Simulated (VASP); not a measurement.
Here is a VASP 6.6.1 calculation.

INCAR

```
ALGO     = Normal         # electronic algorithm
EDIFF    = 1E-6           # SCF threshold, eV
ENCUT    = 520            # plane-wave cutoff, eV
GGA      = PE             # functional
ISIF     = 2              # what is computed and relaxed
ISMEAR   = 0              # smearing method
LASPH    = T              # aspherical terms in the spheres
LCHARG   = T              # write CHGCAR
LELF     = T              # ELF
LREAL    = F              # projectors in reciprocal space
LVHAR    = T            
LWAVE    = F              # write WAVECAR
NBANDS   = 31             # bands
NELM     = 80             # most SCF steps
PREC     = Accurate       # precision mode
SIGMA    = 0.02           # smearing width, eV
```

File KPOINTS:

```
k-points
0
Gamma
  6 6 4
```

File POSCAR:

```
HfO2
1.0
    3.6583693558      0.0000000000      0.0000000000
    0.0000000000      3.6583693558      0.0000000000
    0.0000000000      0.0000000000      5.2165915579
Hf O
2 4
Direct
    0.5000000000      0.5000000000      0.5000000000
    0.0000000000      0.0000000000      0.0000000000
    0.0000000000      0.5000000000      0.6932520948
    0.5000000000      0.0000000000      0.8067479052
    0.5000000000      0.0000000000      0.3067479052
    0.0000000000      0.5000000000      0.1932520948
```

Potentials or basis: VASP PAW PBE potentials, release 64 (Hf_pv, O).

The run is started by

```bash
$ cat potpaw_PBE.64/Hf_pv/POTCAR potpaw_PBE.64/O/POTCAR > POTCAR
$ mpirun -np 1 vasp_std > vasp.out
```

Question: Estimate the pressure.

Answer: -8.2 GPa.

Question: Estimate the band gap on the k mesh.

Answer: 4.36 eV, indirect (least direct gap 4.43 eV).

Stress tensor (GPa, compression positive):
```
-11.08   0.00   0.00
  0.00 -11.08   0.00
  0.00   0.00  -2.45
```

Caveat: spin-orbit coupling is left out, which moves the levels of the heavy elements. A k mesh can miss the band edges.

Cost: the PBE single point behind this (6 atoms in its input) needed 42 s (wall time) on one MPI rank of Intel Xeon Platinum 8559C (Emerald Rapids). The host was shared, so the time is rough.
